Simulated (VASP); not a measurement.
# AsH3OF6 (P-1) in VASP: electric field gradients with r2SCAN

Aim: the electric field gradients of AsH3OF6 with r2SCAN.

Everything below comes from runs of VASP 6.6.1. Logs are shortened: lines on timing, memory, paths and dates and some standing lists are left out, and cuts for length are marked.

## (1) The cell of the first run

The typed cell holds 22 atoms: a = 4.820 Å, b = 6.348 Å, c = 7.529 Å, α = 86.03°, β = 84.83°, γ = 80.07°.

## (2) Electric field gradients, r2SCAN

Input file POSCAR:

```
AsH3OF6
1.0
    4.8201648884      0.0000000000      0.0000000000
    1.0942352532      6.2525826189      0.0000000000
    0.6780934306      0.4105214449      7.4870115957
H As O F
6 2 2 12
Direct
    0.0960639600      0.3718789300      0.7255684700
    0.9039360400      0.6281210700      0.2744315300
    0.0394665900      0.1362361700      0.6741909600
    0.9605334100      0.8637638300      0.3258090400
    0.8727871900      0.2489141200      0.8516822200
    0.1272128100      0.7510858800      0.1483177800
    0.4505101600      0.7655800100      0.7560851100
    0.5494898400      0.2344199900      0.2439148900
    0.9562252000      0.2739612200      0.7281299200
    0.0437748000      0.7260387800      0.2718700800
    0.3318342900      0.5221613700      0.7376060300
    0.6681657100      0.4778386300      0.2623939700
    0.1807338100      0.8939124400      0.6225439600
    0.8192661900      0.1060875600      0.3774560400
    0.2042785800      0.8171673200      0.9424068600
    0.7957214200      0.1828326800      0.0575931400
    0.5509389000      0.0117729500      0.7743512300
    0.4490611000      0.9882270500      0.2256487700
    0.7023977800      0.6386540300      0.8943482500
    0.2976022200      0.3613459700      0.1056517500
    0.6779618400      0.7152125400      0.5680101100
    0.3220381600      0.2847874600      0.4319898900
```

Input file INCAR.step1:

```
ALGO     = Normal         # electronic algorithm
EDIFF    = 1E-4           # SCF threshold, eV
ENCUT    = 520            # plane-wave cutoff, eV
GGA      = PE             # functional
ISMEAR   = -1             # smearing method
LASPH    = True           # aspherical terms in the spheres
LCHARG   = False          # write CHGCAR
LREAL    = Auto         
LWAVE    = True           # write WAVECAR
NBANDS   = 73             # bands
NELM     = 100            # most SCF steps
PREC     = Accurate       # precision mode
SIGMA    = 0.02           # smearing width, eV
```

Input file INCAR.step2:

```
ALGO     = Normal         # electronic algorithm
EDIFF    = 1E-8           # SCF threshold, eV
ENCUT    = 520            # plane-wave cutoff, eV
ISIF     = 2              # what is computed and relaxed
ISMEAR   = -1             # smearing method
ISTART   = 1            
LASPH    = True           # aspherical terms in the spheres
LCHARG   = False          # write CHGCAR
LEFG     = True         
LMIXTAU  = True         
LREAL    = Auto         
LWAVE    = False          # write WAVECAR
METAGGA  = R2SCAN         # meta-GGA
NBANDS   = 73             # bands
NELM     = 100            # most SCF steps
PREC     = Accurate       # precision mode
SIGMA    = 0.02           # smearing width, eV
```

Input file KPOINTS:

```
k-points
0
Gamma
  5 4 3
```

Potentials or basis: VASP PAW PBE potentials, release 64 (H, As, O, F).

Run with:

```sh
$ cat potpaw_PBE.64/H/POTCAR potpaw_PBE.64/As/POTCAR potpaw_PBE.64/O/POTCAR potpaw_PBE.64/F/POTCAR > POTCAR
$ cp INCAR.step1 INCAR
$ mpirun -np 1 vasp_std > vasp.out
$ cp INCAR.step2 INCAR
$ mpirun -np 1 vasp_std > vasp.out
```

OUTCAR:

```text
EDIFF = 1E-8
   ENCUT = 520
   ISIF = 2
   ISMEAR = -1
   ISTART = 1
   LASPH = True
   LREAL = Auto
   METAGGA = R2SCAN
   NELM = 100
   PREC = Accurate

 ion  position               nearest neighbor table
   1  0.096  0.372  0.726-   9 0.99
   2  0.904  0.628  0.274-  10 0.99
   3  0.039  0.136  0.674-   9 0.99
   4  0.961  0.864  0.326-  10 0.99
   5  0.873  0.249  0.852-   9 0.99
   6  0.127  0.751  0.148-  10 0.99
   7  0.451  0.766  0.756-  21 1.72  19 1.73  17 1.73  11 1.76  15 1.76  13 1.77
   8  0.549  0.234  0.244-  22 1.72  20 1.73  18 1.73  12 1.76  16 1.76  14 1.77
   9  0.956  0.274  0.728-   1 0.99   5 0.99   3 0.99
  10  0.044  0.726  0.272-   2 0.99   6 0.99   4 0.99
  11  0.332  0.522  0.738-   7 1.76
  12  0.668  0.478  0.262-   8 1.76
  13  0.181  0.894  0.623-   7 1.77
  14  0.819  0.106  0.377-   8 1.77
  15  0.204  0.817  0.942-   7 1.76
  16  0.796  0.183  0.058-   8 1.76
  17  0.551  0.012  0.774-   7 1.73
  18  0.449  0.988  0.226-   8 1.73
  19  0.702  0.639  0.894-   7 1.73
  20  0.298  0.361  0.106-   8 1.73
  21  0.678  0.715  0.568-   7 1.72
  22  0.322  0.285  0.432-   8 1.72

  Warning from LATTYP: Got some problem with cell dimensions!
  Tried to take original basis but could not verify dimensions!
  LATTYP: Found a triclinic cell.
 ALAT       =     6.3476090141
 B/A-ratio  =     1.1466606535
 C/A-ratio  =     1.1860933068
 COS(alpha) =     0.0007352453
 COS(beta)  =     0.0692361691
 COS(gamma) =     0.7579367054

  Lattice vectors:

 A1 = (   1.0942352532,   6.2525826189,   0.0000000000)
 A2 = (  -3.7259296352,   6.2525826189,   0.0000000000)
 A3 = (   0.6780934306,   0.4105214449,   7.4870115957)

Analysis of symmetry for initial positions (statically):
=====================================================================
 Subroutine PRICEL returns:
 Original cell was already a primitive cell.

 Routine SETGRP: Setting up the symmetry group for a
 triclinic supercell.

 Subroutine GETGRP returns: Found  2 space group operations
 (whereof  2 operations were pure point group operations)
 out of a pool of  2 trial point group operations.

The static configuration has the point symmetry S_2 .

Analysis of symmetry for dynamics (positions and initial velocities):
=====================================================================
 Subroutine PRICEL returns:
 Original cell was already a primitive cell.

 Routine SETGRP: Setting up the symmetry group for a
 triclinic supercell.

 Subroutine GETGRP returns: Found  2 space group operations
 (whereof  2 operations were pure point group operations)
 out of a pool of  2 trial point group operations.

The dynamic configuration has the point symmetry S_2 .

 Subroutine INISYM returns: Found  2 space group operations
 (whereof  2 operations are pure point group operations),
 and found     1 'primitive' translations

----------------------------------------------------------------------------------------

                                     Primitive cell

  volume of cell :     225.6471

  direct lattice vectors                    reciprocal lattice vectors
     4.820164888  0.000000000  0.000000000     0.207461783 -0.036306917 -0.016798919
     1.094235253  6.252582619  0.000000000     0.000000000  0.159933912 -0.008769360
     0.678093431  0.410521445  7.487011596     0.000000000  0.000000000  0.133564639

  length of vectors
     4.820164888  6.347609014  7.528856566     0.211283665  0.160174149  0.133564639

  position of ions in fractional coordinates (direct lattice)
     0.096063960  0.371878930  0.725568470
     0.903936040  0.628121070  0.274431530
     0.039466590  0.136236170  0.674190960
     0.960533410  0.863763830  0.325809040
     0.872787190  0.248914120  0.851682220
     0.127212810  0.751085880  0.148317780
[... 14 lines left out ...]
     0.677961840  0.715212540  0.568010110
[... 93 lines left out ...]
   LNONCOLLINEAR =      F non collinear calculations
   LSORBIT =      F    spin-orbit coupling
   LASPH  =      T    aspherical Exc in radial PAW
   ENCUT  =  520.0 eV  38.22 Ry    6.18 a.u.   8.96 11.80 14.00*2*pi/ulx,y,z
   NELM   =    100;   NELMIN=  2; NELMDL=  0     # of ELM steps
   EDIFF  = 0.1E-07   stopping-criterion for ELM
   LREAL  =      T    real-space projection
   EDIFFG = 0.1E-06   stopping-criterion for IOM
   NSW    =      0    number of steps for IOM
   IBRION =     -1    ionic relax: 0-MD 1-quasi-New 2-CG
   NFREE  =      0    steps in history (QN), initial steepest desc. (CG)
   ISIF   =      2    stress and relaxation
   ISYM   =      2    0-nonsym 1-usesym 2-fastsym
   POTIM  = 0.5000    time-step for ionic-motion
   TEBEG  =    0.0;   TEEND  =   0.0 temperature during run
   PSTRESS=    0.0 pullay stress
   NELECT =     112.0000    total number of electrons
   NUPDOWN=      -1.0000    fix difference up-down
   EMIN   =  10.00;   EMAX   =-10.00  energy-range for DOS
   EFERMI =   0.00;   METHOD = LEGACY
   ISMEAR =    -1;   SIGMA  =   0.02  broadening in eV -4-tet -1-fermi 0-gaus
   EFERMI_NEDOS =   21; number of points for ismear=-14 and -15
   IALGO  =     38    algorithm
   IMIX   =      4    mixing-type and parameters
     AMIX     =   0.40;   BMIX     =  1.00
     AMIX_MAG =   1.60;   BMIX_MAG =  1.00
  volume/ion in A,a.u.               =      10.26        69.22
  Fermi-wavevector in a.u.,A,eV,Ry     =   1.296197  2.449456 22.859498  1.680126
  Thomas-Fermi vector in A             =   2.427668
   LORBIT       =      0    0 simple, 1 ext, 2 COOP (PROOUT), +10 PAW based schemes
   METAGGA = R2SCAN    functional components
   LHFCALC =     F    Hartree Fock is set to
   AEXX    =    0.0000 exact exchange contribution
   IVDW    =     0    specifies the selected vdW correction
   LEPSILON=     F    determine dielectric tensor
   LRPA    =     F    only Hartree local field effects (RPA)
 non-spin polarized calculation
  energy-cutoff  :      520.00
  volume of cell :      225.65
 maximum number of plane-waves:      6095
   NGX = 17   NGY = 23   NGZ = 27

 number of electron     112.0000051 magnetization

 Free energy of the ion-electron system (eV)
  ---------------------------------------------------
  ext. energy  EPLUGINS =         0.00000000
  ---------------------------------------------------
  free energy    TOTEN  =      -140.52282797 eV

  energy without entropy =     -140.52282797  energy(sigma->0) =     -140.52282797

 E-fermi :  -2.9605     XC(G=0):  -9.3372

 val. band max:       -3.5086325548   @ k =   0.0000  -0.2500   0.3333
 cond. band min:       2.6253883290   @ k =   0.0000   0.0000   0.0000
 fundamental gap:      6.1340208838
 Fermi energy:        -2.9604779842

 k-point     1 :       0.0000    0.0000    0.0000
  band No.  band energies     occupation
      1     -27.1667      2.00000
      2     -27.0296      2.00000
      3     -25.6742      2.00000
      4     -25.6348      2.00000
      5     -25.5870      2.00000
      6     -25.5705      2.00000
[... 1693 lines left out ...]
     67      10.3516      0.00000
     68      10.8245      0.00000

 [... further k-points ...]

 [bands above 68 left out]

------------------------ aborting loop because EDIFF is reached ----------------------------------------

  FORCE on cell =-STRESS in cart. coord.  units (eV):
  Direction    XX          YY          ZZ          XY          YZ          ZX
  --------------------------------------------------------------------------------------
  -------------------------------------------------------------------------------------
  Total        0.1120785      0.1129237      0.0732401      0.0367071      0.0074808     -0.0467415
  in kB        0.7957984      0.8017993      0.5200315      0.2606340      0.0531166     -0.3318817
  external PRESSURE =       0.7058764 kB  Pullay stress =       0.0000000 kB

 VOLUME and BASIS-vectors are now :
 -----------------------------------------------------------------------------
  energy-cutoff  :      520.00
  volume of cell :      225.65
      direct lattice vectors                 reciprocal lattice vectors
     4.820164888  0.000000000  0.000000000     0.207461783 -0.036306917 -0.016798919
     1.094235253  6.252582619  0.000000000     0.000000000  0.159933912 -0.008769360
     0.678093431  0.410521445  7.487011596     0.000000000  0.000000000  0.133564639

 POSITION                                       TOTAL-FORCE (eV/Angst)
 -----------------------------------------------------------------------------------
      1.36197      2.62307      5.43234         0.009260     -0.001911      0.002567
      5.23052      4.04004      2.05467        -0.009260      0.001911     -0.002567
      0.79647      1.12860      5.04768         0.004293      0.010166      0.007361
      5.79602      5.53451      2.43934        -0.004293     -0.010166     -0.007361
      5.05687      1.90599      6.37655         0.006911     -0.002450     -0.006026
      1.53562      4.75711      1.11046        -0.006911      0.002450      0.006026
[... 14 lines left out ...]
      4.43566      4.70511      4.25270         0.012243     -0.004618     -0.017698
      2.15683      1.95800      3.23431        -0.012243      0.004618      0.017698
 -----------------------------------------------------------------------------------
    total drift:                               -0.000000     -0.000000     -0.000000

  FREE ENERGIE OF THE ION-ELECTRON SYSTEM (eV)
  ---------------------------------------------------
  free  energy   TOTEN  =      -140.5228279659 eV

  energy  without entropy=     -140.5228279659  energy(sigma->0) =     -140.52282797

 Electric field gradients (V/A^2)
---------------------------------------------------------------------
 ion       V_xx      V_yy      V_zz      V_xy      V_xz      V_yz
---------------------------------------------------------------------
   1      12.515     2.118   -14.633    22.805    -2.447     0.743
   2      12.515     2.118   -14.633    22.805    -2.447     0.743
   3     -12.802    19.869    -7.068    -7.126    -5.627    16.108
   4     -12.802    19.869    -7.068    -7.126    -5.627    16.108
   5     -10.389   -12.943    23.331     3.034   -15.492    -3.425
   6     -10.389   -12.943    23.331     3.034   -15.492    -3.425
[... 14 lines left out ...]
  21     -14.942   -90.241   105.183   -40.657  -138.216    56.535
  22     -14.942   -90.241   105.183   -40.657  -138.216    56.535
---------------------------------------------------------------------

 Electric field gradients after diagonalization (V/A^2)
 (convention: |V_zz| > |V_xx| > |V_yy|)
----------------------------------------------------------------------
 ion       V_xx      V_yy      V_zz     asymmetry (V_yy - V_xx)/ V_zz
----------------------------------------------------------------------
   1     -17.595   -13.158    30.753       0.144
   2     -17.595   -13.158    30.753       0.144
   3     -16.666   -12.593    29.259       0.139
   4     -16.666   -12.593    29.259       0.139
   5     -17.093   -12.707    29.800       0.147
   6     -17.093   -12.707    29.800       0.147
[... 14 lines left out ...]
  21    -108.862  -102.984   211.847       0.028
  22    -108.862  -102.984   211.847       0.028
----------------------------------------------------------------------

           NMR quadrupolar parameters

 Cq : quadrupolar parameter    Cq=e*Q*V_zz/h
 eta: asymmetry parameters     (V_yy - V_xx)/ V_zz
 Q  : nuclear electric quadrupole moment in mb (millibarn)
----------------------------------------------------------------------
 ion       Cq(MHz)       eta       Q (mb)
----------------------------------------------------------------------
   1       0.074       0.144       1.000
   2       0.074       0.144       1.000
   3       0.071       0.139       1.000
   4       0.071       0.139       1.000
   5       0.072       0.147       1.000
   6       0.072       0.147       1.000
[... 14 lines left out ...]
  21       0.512       0.028       1.000
  22       0.512       0.028       1.000
----------------------------------------------------------------------
```

Run time: 18 min. Hardware: 1 thread of Intel Xeon 6975P-C (Granite Rapids), shared host; peak memory 0.52 GiB.

Results:

| Property | Result |
| --- | --- |
| Free energy | -140.5228 eV |
| Pressure | 0.1 GPa |
| Largest force | 0.036 eV/Å |
| Band gap on the k mesh | 6.13 eV (least direct gap 6.15 eV) |
| Largest electric field gradient by atom | H +30.8, +29.3, +29.8 (each value once); As +4.4; O -152.8; F +209.8, +189.1, +201.1, +206.5, +209.2, +211.8 (each value once) V/Å² |

Forces in eV/Å, atoms in the order of the input:
```
H    0.009 -0.002  0.003
H   -0.009  0.002 -0.003
H    0.004  0.010  0.007
H   -0.004 -0.010 -0.007
H    0.007 -0.002 -0.006
H   -0.007  0.002  0.006
As   0.012 -0.012  0.009
As  -0.012  0.012 -0.009
O   -0.009 -0.009 -0.003
O    0.009  0.009  0.003
F   -0.010 -0.016  0.001
F    0.010  0.016 -0.001
F   -0.014  0.015 -0.020
F    0.014 -0.015  0.020
F   -0.012  0.009  0.013
F    0.012 -0.009 -0.013
F    0.015  0.028  0.008
F   -0.015 -0.028 -0.008
F    0.021 -0.012  0.026
F   -0.021  0.012 -0.026
F    0.012 -0.005 -0.018
F   -0.012  0.005  0.018
```

Electric field gradients, principal values (V/Å²):
| atom | least | middle | greatest (by size) |
| --- | --- | --- | --- |
| 1 H | -13.158 | -17.595 | 30.753 |
| 2 H | -13.158 | -17.595 | 30.753 |
| 3 H | -12.593 | -16.666 | 29.259 |
| 4 H | -12.593 | -16.666 | 29.259 |
| 5 H | -12.707 | -17.093 | 29.800 |
| 6 H | -12.707 | -17.093 | 29.800 |
| 7 As | -0.067 | -4.344 | 4.411 |
| 8 As | -0.067 | -4.344 | 4.411 |
| 9 O | 75.071 | 77.683 | -152.754 |
| 10 O | 75.071 | 77.683 | -152.754 |
| 11 F | -97.734 | -112.097 | 209.830 |
| 12 F | -97.734 | -112.097 | 209.830 |
| 13 F | -73.684 | -115.370 | 189.054 |
| 14 F | -73.684 | -115.370 | 189.054 |
| 15 F | -88.051 | -113.084 | 201.135 |
| 16 F | -88.051 | -113.084 | 201.135 |
| 17 F | -98.048 | -108.497 | 206.546 |
| 18 F | -98.048 | -108.497 | 206.546 |
| 19 F | -102.252 | -106.966 | 209.218 |
| 20 F | -102.252 | -106.966 | 209.218 |
| 21 F | -102.984 | -108.862 | 211.847 |
| 22 F | -102.984 | -108.862 | 211.847 |

Caveat: without QUAD_EFG the Cq values of the log hold for a quadrupole moment of 1 mb, not for the nuclei; the PAW data sets were made with another functional, which shifts forces and pressure a little.
